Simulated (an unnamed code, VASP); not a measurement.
## NbB2 in two plane-wave programs

Wanted: the spread between two codes on one cell, functional and k mesh.

Main program and level: unnamed code; plane waves, with VASP 6.6.1 beside it; relaxation of cell and atoms at PBEsol.

### Step 1. The starting structure

The structure is hexagonal, space group P6/mmm (No. 191). The conventional cell has a = 3.110 Å, b = 3.110 Å, c = 3.270 Å, α = 90.00°, β = 90.00°, γ = 120.00°. Nb has 12 B at 2.43 Å nearest. Nearest to B lie 3 B at 1.80 Å and 6 Nb at 2.43 Å. Farther neighbours are not listed.

### Step 2. VASP: relaxation of cell and atoms, PBEsol

The relaxed volume is the usual yardstick between codes: its relative difference is about their pressure difference at one cell divided by the bulk modulus.

Lines of VASP's logs that name or quote its potential files are left out.

File INCAR:

```
SYSTEM = NbB2
PREC = Accurate
ENCUT = 450
EDIFF = 1E-06
NELM = 100
ISMEAR = 0
SIGMA = 0.03
LREAL = .FALSE.
ALGO = Normal
GGA = PS
NBANDS = 15
LORBIT = 11
LWAVE = .FALSE.
LCHARG = .FALSE.
KPAR = 2
IBRION = 2
NSW = 50
ISIF = 3
EDIFFG = -0.01
```

File POSCAR:

```
NbB2
1.0
    3.1100000000      0.0000000000      0.0000000000
   -1.5550000000      2.6933390058      0.0000000000
    0.0000000000      0.0000000000      3.2700000000
Nb B
1 2
Direct
    0.0000000000      0.0000000000      0.0000000000
    0.6666666667      0.3333333333      0.5000000000
    0.3333333333      0.6666666667      0.5000000000
```

File KPOINTS:

```
Automatic mesh
0
Gamma
8 8 6
0 0 0
```

The projector-augmented-wave data sets are Nb_sv and B (PBE family, release 64).

On the command line:

```
mpirun -np 2 vasp_std
```

Numbers of over 12 decimals in the logs are rounded to 6 here.

The log of the run:

```text
[banner, memory and clock lines left out]
running    2 mpi-ranks, on    1 nodes
 distrk:  each k-point on    1 cores,    2 groups
 distr:  one band on    1 cores,    1 groups

 POSCAR found type information on POSCAR NbB
 POSCAR found :  2 types and       3 ions
|                                                                             |
|               ----> ADVICE to this user running VASP <----                  |
|                                                                             |
|     You enforced a specific xc type in the INCAR file but a different       |
|     [... a line on the potential file left out ...]
|     I HOPE YOU KNOW WHAT YOU ARE DOING!                                     |
|                                                                             |

 LDA part: xc-table for (Slater+PW92), standard interpolation
 POSCAR, INCAR and KPOINTS ok, starting setup
 FFT: planning ... GRIDC
 FFT: planning ... GRID_SOFT
 FFT: planning ... GRID
 WAVECAR not read
 entering main loop
       N       E                     dE             d eps       ncg     rms          rms(c)
DAV:   1     0.123713655639E+03    0.12371E+03   -0.92742E+03  1200   0.112E+03
DAV:   2    -0.244741826659E+02   -0.14819E+03   -0.14402E+03  1445   0.387E+02
DAV:   3    -0.303709724131E+02   -0.58968E+01   -0.56839E+01  1909   0.636E+01
DAV:   4    -0.305730015588E+02   -0.20203E+00   -0.20194E+00  1574   0.115E+01
DAV:   5    -0.305786352355E+02   -0.56337E-02   -0.56329E-02  1928   0.173E+00    0.122E+01
DAV:   6    -0.273635793300E+02    0.32151E+01   -0.12650E+01  1934   0.273E+01    0.306E+00
DAV:   7    -0.273792165264E+02   -0.15637E-01   -0.42348E-01  1475   0.577E+00    0.204E+00
DAV:   8    -0.273773933933E+02    0.18231E-02   -0.47308E-02  2227   0.175E+00    0.308E-01
DAV:   9    -0.273773831948E+02    0.10199E-04   -0.29260E-03  1654   0.488E-01    0.117E-01
DAV:  10    -0.273772634273E+02    0.11977E-03   -0.67051E-04  1692   0.243E-01    0.434E-02
DAV:  11    -0.273772519656E+02    0.11462E-04   -0.96357E-05  1671   0.114E-01    0.219E-02
DAV:  12    -0.273772438772E+02    0.80884E-05   -0.25622E-05  1716   0.449E-02    0.275E-03
DAV:  13    -0.273772439916E+02   -0.11442E-06   -0.11676E-06   975   0.109E-02
   1 F= -.27377244E+02 E0= -.27376064E+02  d E =-.273772E+02
[...]
2 F= -.27378744E+02 E0= -.27377965E+02  d E =-.149987E-02
[...]
3 F= -.27379098E+02 E0= -.27378183E+02  d E =-.185354E-02
[...]
4 F= -.27380080E+02 E0= -.27379640E+02  d E =-.982354E-03
[...]
5 F= -.27380122E+02 E0= -.27379605E+02  d E =-.102445E-02
[...]
6 F= -.27380125E+02 E0= -.27379537E+02  d E =-.335335E-05
 trial-energy change:   -0.000003  1 .order   -0.000000   -0.000133    0.000133
 step:   0.4552(harm=  0.4552)  dis= 0.00000  next Energy=   -27.380155 (dE=-0.334E-04)
 bond charge predicted
       N       E                     dE             d eps       ncg     rms          rms(c)
DAV:   1    -0.273803297082E+02   -0.20427E-03   -0.55810E-03  1515   0.964E-01    0.100E-01
DAV:   2    -0.273801797605E+02    0.14995E-03   -0.68881E-04  1697   0.312E-01    0.345E-02
DAV:   3    -0.273801558480E+02    0.23913E-04   -0.58028E-05  1813   0.629E-02    0.141E-02
DAV:   4    -0.273801550456E+02    0.80236E-06   -0.27446E-05  2111   0.402E-02    0.112E-02
DAV:   5    -0.273801566754E+02   -0.16298E-05   -0.82919E-07  1060   0.857E-03    0.663E-03
DAV:   6    -0.273801587567E+02   -0.20814E-05   -0.31021E-06  1718   0.116E-02    0.134E-03
DAV:   7    -0.273801588236E+02   -0.66862E-07   -0.18707E-07   649   0.430E-03
   7 F= -.27380159E+02 E0= -.27379606E+02  d E =-.368453E-04
 curvature:  -0.27 expect dE=-0.673E-07 dE for cont linesearch -0.765E-08
 trial: gam=-0.02582 g(F)=  0.175E-48 g(S)=  0.252E-06 ort = 0.222E-05 (trialstep = 0.819E+00)
 search vector abs. value=  0.252E-06
 reached required accuracy - stopping structural energy minimisation
```

From OUTCAR (step 2):

```text
ion  position               nearest neighbor table
   1  0.000  0.000  0.000-   2 2.43   3 2.43   2 2.43   3 2.43   2 2.43   2 2.43   3 2.43   3 2.43
                             2 2.43   2 2.43   3 2.43   3 2.43
   2  0.667  0.333  0.500-   3 1.80   3 1.80   3 1.80   1 2.43   1 2.43   1 2.43   1 2.43   1 2.43
                             1 2.43
   3  0.333  0.667  0.500-   2 1.80   2 1.80   2 1.80   1 2.43   1 2.43   1 2.43   1 2.43   1 2.43
                             1 2.43

  LATTYP: Found a hexagonal cell.
 ALAT       =     3.1100000000
 C/A-ratio  =     1.0514469453

 Subroutine GETGRP returns: Found 24 space group operations
 (whereof 24 operations were pure point group operations)

The static configuration has the point symmetry D_6h.

 Found     40 irreducible k-points:

   k-points           NKPTS =     40   k-points in BZ     NKDIM =     40   number of bands    NBANDS=     15

   dimension x,y,z NGX =    24 NGY =   24 NGZ =   24
   dimension x,y,z NGXF=    48 NGYF=   48 NGZF=   48

   ENCUT  =  450.0 eV  33.07 Ry    5.75 a.u.   5.38  5.38  5.66*2*pi/ulx,y,z

   NELECT =      19.0000    total number of electrons

 k-points in reciprocal lattice and weights: Automatic mesh
   0.00000000  0.00000000  0.00000000       0.003
   0.12500000 -0.00000000  0.00000000       0.016
   0.25000000 -0.00000000  0.00000000       0.016
   0.37500000 -0.00000000  0.00000000       0.016
   0.50000000 -0.00000000  0.00000000       0.008
   0.12500000  0.12500000  0.00000000       0.016
   0.25000000  0.12500000  0.00000000       0.031
   0.37500000  0.12500000  0.00000000       0.031
   0.25000000  0.25000000  0.00000000       0.016
[...]
0.25000000  0.25000000  0.50000000       0.016
   0.37500000  0.25000000  0.50000000       0.016

 average (electrostatic) potential at core
       1 -76.5045       2 -20.7921       3 -20.7921

 E-fermi :  12.6955

 k-point     1 :       0.0000    0.0000    0.0000
  band No.  band energies     occupation
    ...
      5      -1.7121      2.00000
      6       8.2407      2.00000
      7       8.2407      2.00000
      8       8.2729      2.00000
      9       9.5118      2.00000
     10      13.9133      0.00000
     11      13.9133      0.00000
     12      15.8529      0.00000
     13      15.8529      0.00000
     14      16.9238      0.00000
    ...

 k-point     2 :       0.1250   -0.0000    0.0000
  band No.  band energies     occupation
    ...
      5      -1.3910      2.00000
      6       7.4865      2.00000
      7       8.3322      2.00000
      8       8.5000      2.00000
      9       9.0166      2.00000
     10      13.7576      0.00000
     11      14.4217      0.00000
     12      14.6264      0.00000
     13      14.8281      0.00000
     14      18.0251      0.00000
    ...

 k-point     3 :       0.2500   -0.0000    0.0000
  band No.  band energies     occupation
    ...
      5      -0.4999      2.00000
      6       5.9168      2.00000
      7       8.1889      2.00000
      8       8.4472      2.00000
      9       8.7344      2.00000
     10      13.4101      0.00000
     11      13.5547      0.00000
     12      14.4064      0.00000
     13      15.3272      0.00000
     14      18.6804      0.00000
    ...

  Total        0.0010518      0.0010518      0.0036711      0.0000000      0.0000000      0.0000000
  in kB        0.0617406      0.0617406      0.2154931      0.0000000      0.0000000      0.0000000
  external PRESSURE =       0.1129914 kB  Pullay stress =       0.0000000 kB

  energy-cutoff  :      450.00
  volume of cell :       27.29
      direct lattice vectors                 reciprocal lattice vectors
     3.093170162 -0.000000000  0.000000000     0.323292916  0.186653252  0.000000000
    -1.546585081  2.678763939  0.000000000    -0.000000000  0.373306504  0.000000000
    -0.000000000 -0.000000000  3.294081679    -0.000000000 -0.000000000  0.303574743

 POSITION                                       TOTAL-FORCE (eV/Angst)
 -----------------------------------------------------------------------------------
      0.00000     -0.00000      0.00000         0.000000      0.000000      0.000000
      1.54659      0.89292      1.64704        -0.000000      0.000000     -0.000000
     -0.00000      1.78584      1.64704         0.000000     -0.000000     -0.000000
 -----------------------------------------------------------------------------------
    total drift:                               -0.000000      0.000000      0.000000

  FREE ENERGIE OF THE ION-ELECTRON SYSTEM (eV)
  ---------------------------------------------------
  free  energy   TOTEN  =       -27.3801588236 eV

  energy  without entropy=      -27.3790540858  energy(sigma->0) =      -27.37960645

 reached required accuracy - stopping structural energy minimisation

 total charge
# of ion       s       p       d       tot
------------------------------------------
    1        2.153   6.058   2.580  10.790
    2        0.666   1.303   0.000   1.969
    3        0.666   1.303   0.000   1.969
--------------------------------------------------
tot          3.484   8.664   2.580  14.728

[... 3 further parts left out ...]
```

CONTCAR:

```
NbB2
   1.00000000000000
     3.0931701624247987   -0.0000000000000000    0.0000000000000000
    -1.5465850812123993    2.6787639389178164    0.0000000000000000
    -0.0000000000000000   -0.0000000000000000    3.2940816793252568
  Nb              B
     1     2
Direct
     0.0000000000000000    0.0000000000000000    0.0000000000000000
     0.6666666667000030    0.3333333332999970    0.5000000000000000
     0.3333333332999970    0.6666666667000030    0.5000000000000000
```

The run keeps the 24 symmetry operations of its start, so it cannot find a distortion of lower symmetry.

### Step 3. The unnamed code: relaxation of cell and atoms, PBEsol

The unnamed code runs on its default PAW (the set named soft_2) files.

The same cell, functional, mesh and smearing now go to the unnamed code, which takes its cutoff from its data sets.

File input.yaml:

```yaml
crystal:
  lattice:
    - [3.11, 0.0, 0.0]
    - [-1.555, 2.6933390058, 0.0]
    - [0.0, 0.0, 3.27]
  atoms:
    - { symbol: Nb, position: [0.0, 0.0, 0.0] }
    - { symbol: B, position: [0.6666666667, 0.3333333333, 0.5] }
    - { symbol: B, position: [0.3333333333, 0.6666666667, 0.5] }
hamiltonian:
  xc: pbesol
  pseudopotentials: { kind: paw }
kpoints:
  mp_grid: { grid: [8, 8, 6] }
scf:
  occupations: { method: gaussian, width: 0.03 }
relax:
  f_tol: 0.01
  max_steps: 60
  cell: { stress_tol: 0.05 }
output:
  forces: true
  stress: true
  write_density: true
  write_potential: true
  elf: true
  volumetric_format: npy
```

On the command line:

```
dft run input.yaml --threads 4 --pin off --max-ram 9216MiB --backend cpu --events-out ev --progress --plain --runs-dir out
```

The log of the run:

```text
Engine: dft, aarch64-unknown-linux-gnu
Pseudopotentials: kind: paw
Pseudopotential: Nb, paw, valence charge 13, recommended cutoff 420 eV (normal), Nb.paw
Pseudopotential: B, paw, valence charge 3, recommended cutoff 420 eV (normal), B.paw
Functional definition: PBEsol
  exchange = pbesol_x
  correlation = pbesol_c
Crystal: 3 atoms, lattice volume = 27.390 Å³
Basis set: ecut = 420 eV, 551 PW (Γ), exchange–correlation on 48×48×48 points (8 copies of the dense FFT grid, shifted against one another)
Bands: 14, of which v1, the nominal top of the filled ones, is band 10 counted from 1 (9 counted from 0)
Symmetry: 24 space group operations
Space group: P6/mmm (ITA 191), of the structure as read, at distance tolerance 3.0e-5 Å
k-points: 40 of 384
Non-local potential: Nb, projectors of the file, l = 0: 3, l = 1: 2, l = 2: 2, l = 3: 1
Non-local potential: B, projectors of the file, l = 0: 2, l = 1: 2, l = 2: 1
PAW form: soft (Blöchl's): semilocal exchange-correlation on the pseudo side does not see the compensation charge
PAW frozen core: Nb, regenerated for the run's functional, and the local potential with it (the file was generated under x = pbe(κ = 0.804, μ = 0.219515), c = pbe(β = 0.066725))
PAW frozen core: B, regenerated for the run's functional, and the local potential with it (the file was generated under x = pbe(κ = 0.804, μ = 0.219515), c = pbe(β = 0.066725))
PAW one-centre angular grid: Nb, 590 points (default); XC on 64 Gauss nodes
PAW one-centre angular grid: B, 110 points (default); XC on 64 Gauss nodes
Initial density: superposition of atomic densities (neutral atoms: chi_scale 0, normalization atom), corrected by the library's trained network
Initial wavefunctions: pseudopotential atomic-orbital guess
Functional: x = pbesol(κ = 0.804, μ = 0.123457), c = pbesol(β = 0.046)
SCF iter   1: F=—  HF=-4803.128423 eV  |F-HF|=—  |Δ(HF+E_count)|=         —  Δρ=5.47e-3  dr2=1.27e-2  ethr=1.77e-3  ⟨swp⟩=5.9  Hψ=3026  notcnv=0
preconditioner: auto → none  [metal: Δε(μ)=0.016 eV  Ē_g=9.427 eV  σ=0.030 eV  W_gap=0.29  n_scr=8 (ndim 8)  ℏωp=23.5 eV  f_vac=0.000  D(μ)=4.74/eV (n_scr^D=82)  sad-step TF]
SCF iter   2: F=—  HF=-4803.127229 eV  |F-HF|=—  |Δ(HF+E_count)|=   1.19e-3  Δρ=4.07e-3  dr2=7.99e-3  ethr=6.70e-5  ⟨swp⟩=1.3  Hψ=894  notcnv=0
SCF iter   3: F=—  HF=-4803.125444 eV  |F-HF|=—  |Δ(HF+E_count)|=   1.78e-3  Δρ=9.78e-4  dr2=1.26e-4  ethr=4.21e-5  ⟨swp⟩=2.1  Hψ=866  notcnv=0
SCF iter   4: F=—  HF=-4803.125396 eV  |F-HF|=—  |Δ(HF+E_count)|=   4.84e-5  Δρ=2.40e-4  dr2=9.05e-6  ethr=6.64e-7  ⟨swp⟩=2.0  Hψ=912  notcnv=0
SCF iter   5: F=—  HF=-4803.125398 eV  |F-HF|=—  |Δ(HF+E_count)|=   2.90e-6  Δρ=5.75e-5  dr2=6.41e-7  ethr=4.77e-8  ⟨swp⟩=2.1  Hψ=639  notcnv=0
SCF iter   6: F=-4803.125398 eV  HF=-4803.125398 eV  |F-HF|=2.96e-8  |Δ(HF+E_count)|=   1.91e-7  Δρ=1.53e-5  dr2=3.92e-8  ethr=5.26e-10  ⟨swp⟩=7.6  Hψ=2925  notcnv=0
SCF 1 converged in 6 iterations: F = -4803.125398 eV  dr2 = 3.92e-8
  greatest PAW one-centre occupation: 0.998 electrons in one spin orbital (limit 2), on the Nb atom at site 0 (counted from 0), in its partial waves of l = 0
relax step   1: F+E_penalty+E_count = -4803.12539823 eV  Δ(F+E_penalty+E_count) = +0.000e0 eV  max|allowed force component| = 2.837e-16 eV/Å  Δτ_max = 0.0000 Å  P = -0.943 GPa  Ω = 27.390 Å³  (6 SCF iters, dr2 threshold 1.00e-7 eV, accepted)
[...]
relax step   2: F+E_penalty+E_count = -4803.12832910 eV  Δ(F+E_penalty+E_count) = -2.931e-3 eV  max|allowed force component| = 5.983e-16 eV/Å  Δτ_max = 0.0000 Å  P = -0.500 GPa  Ω = 27.361 Å³  energy of the carried Pulay correction = +4.921e-5 eV  (6 SCF iters, dr2 threshold 3.00e-7 eV, accepted)
[...]
relax step   3: F+E_penalty+E_count = -4803.12861761 eV  Δ(F+E_penalty+E_count) = -2.885e-4 eV  max|allowed force component| = 3.146e-16 eV/Å  Δτ_max = 0.0000 Å  P = +0.174 GPa  Ω = 27.305 Å³  energy of the carried Pulay correction = +1.208e-4 eV  (6 SCF iters, dr2 threshold 3.00e-7 eV, accepted)
[...]
relax step   4: F+E_penalty+E_count = -4803.12862044 eV  Δ(F+E_penalty+E_count) = -2.834e-6 eV  max|allowed force component| = 1.295e-16 eV/Å  Δτ_max = 0.0000 Å  P = -0.007 GPa  Ω = 27.320 Å³  energy of the carried Pulay correction = +1.017e-4 eV  (6 SCF iters, dr2 threshold 1.81e-7 eV, accepted)
[...]
relax step   5: F+E_penalty+E_count = -4803.12851807 eV  Δ(F+E_penalty+E_count) = +1.024e-4 eV  max|allowed force component| = 8.018e-17 eV/Å  Δτ_max = 0.0000 Å  P = -0.006 GPa  Ω = 27.320 Å³  stress off target by 1.79e-2 GPa  SCF on the basis re-selected at this cell (its energy is not comparable with the rows above)  (8 SCF iters)
basis re-selected at this cell: Δ(F+E_penalty+E_count) = +1.024e-4 eV, ΔP = +0.001 GPa vs the last step (what re-selecting the basis moved, of the pressure what is left beyond the Pulay correction that the steps carried, after the strain that the cell walked since its last selection, with what the two solves' SCF thresholds leave and, on support functions, any second-order correction that the steps lacked; it is no m [...]
SCF converged after 8 iterations
Free energy (F): -4803.128518 eV
Harris-Foulkes:  -4803.128518 eV  (|F-HF|=9.09e-13)
Internal energy: -4803.127498 eV  (E = F + TS)
E sigma→0 (E₀):  -4803.128008 eV
Entropy (-TS):   -0.001020 eV (-0.340 meV/atom)
Fermi energy:    18.688545 eV
--- Per-component energies (eV) ---
  E_band       = -15.766243
  E_kinetic    = 498.569000
  E_local      = -701.469601  (includes V_loc(G=0)·N_el)
  E_nonlocal   = 142.387866
  E_hartree    = 225.775626
  E_xc         = -241.705770
  E_vxc        = -293.015149  (∫ρ·V_xc dr)
  E_paw        = -3168.496583  (= ΣΔE_a)
  E_vpaw       = -113.789615  (= ΣTr[D̂ρ^β])
  E_aug_tail   = 0.000004  (compensation charges beyond the density's cutoff)
  E_ewald      = -1558.406170
  E_core_change = 0.218131  (= ΣΔE_core)
  E_smearing   = -0.001020  (= −TS)
  E_closure    = 0.000000  (closes the sum)
  Σ components = -4803.128518   (vs F -4803.128518, Δ=0.00e0)
--- Forces (eV/Å), atoms counted from 1 ---
  atom   1  Nb     0.00000000     0.00000000     0.00000000
  atom   2  B      0.00000000    -0.00000000     0.00000000
  atom   3  B      0.00000000     0.00000000    -0.00000000
  max |Σ_I F_I| component: 7.40e-17 eV/Å
--- Stress (GPa, compression-positive) ---
       -0.017623       0.000000       0.000000
       -0.000000      -0.017623      -0.000000
        0.000000      -0.000000       0.017912
  P = ⅓ Tr σ = -0.0058 GPa (-0.058 kbar)
--- Band table (eV; the first three rows and the last of 40) ---
  k-point 0: bands = [... 6 lower, 14.2414, 14.2710, 15.5034, 19.9010, 19.9010, 21.8271, 21.8271, 22.9177]
  k-point 1: bands = [... 6 lower, 14.5572, 14.5572, 16.6427, 18.6279, 18.6279, 20.9010, 20.9010, 22.9517]
  k-point 2: bands = [... 6 lower, 15.4811, 15.4811, 17.2870, 17.2870, 18.3272, 18.9951, 18.9951, 22.8879]
  k-point 39: bands = [... 6 lower, 12.4540, 13.8733, 14.5250, 20.9017, 22.9375, 22.9726, 23.6406, 24.4257]
--- Relaxed structure (4 steps of the walk, 4 accepted, 1 SCFs on fresh bases) ---
  F+E_penalty+E_count = -4803.12851807 eV   max|allowed force component| = 8.018e-17 eV/Å   (the final SCF, on the basis selected at the relaxed cell)
  cell:  # Å, volume = 27.3201 Å³
    - [3.093276, 0, 0]
    - [-1.546638, 2.678855, 0]
    - [0, 0, 3.296968]
  atoms:
    - { symbol: Nb, position: [0, 0, 0] }
    - { symbol: B, position: [0.666667, 0.333333, 0.500000] }
    - { symbol: B, position: [0.333333, 0.666667, 0.500000] }
```

It took 1.9 s on 4 threads of Arm Neoverse V1, shared host; peak memory 0.32 GiB.

### Step 4. Side by side

Known differences besides the PAW data sets themselves: both relaxations stop at a tolerance, which leaves soft axes loose, and VASP keeps its plane-wave basis; the cutoff is 420 eV in the unnamed code and 450 eV in VASP; the unnamed code makes its cores anew for this functional, VASP keeps those of its PBE data sets; VASP leaves aspherical gradient terms in its spheres out (LASPH is not set), the unnamed code keeps them; the unnamed code adds a Pulay correction to the stress that steers its cell, VASP none. Total energies have different zeros and are not compared.

Both answers:

```
                                         quantity  unnamed  VASP  difference
                                      volume (Å³)   27.32  27.29     +0.09 %
edge a after relaxation, in the typed setting (Å)   3.093  3.093     +0.00 %
edge c after relaxation, in the typed setting (Å)   3.297  3.294     +0.09 %
```

The walks stopped with -0.01 GPa left in the unnamed code and 0.01 GPa in VASP; each walk ends within a tolerance, so the volume difference is uncertain by about these residues over the bulk modulus, most in soft cells.

### Step 5. Summary of results

| Property | Result |
| --- | --- |
| difference in volume (relaxation of cell and atoms, PBEsol) | 0.094 % |

In words: The difference in volume is 0.094 % (relaxation of cell and atoms, PBEsol), within the 1.2 % picked in this series as the mark of a large difference, as far as the stopping tolerances let one tell. Differences of this kind measure data sets and numerical settings, not the functional's error against experiment.

[Lines on the potential files, build, host, timing and source positions are cut from VASP's logs without a mark.]

[Logs are printed without paths, hosts, clocks, repeated set-up lines and the standing remarks that a program may print on its own settings, such as how far it seeks lower states.]

[Hosts, paths, dates, database ids (printed as entryN), source tags and the programs' standing remarks are cut or masked in the printed files.]
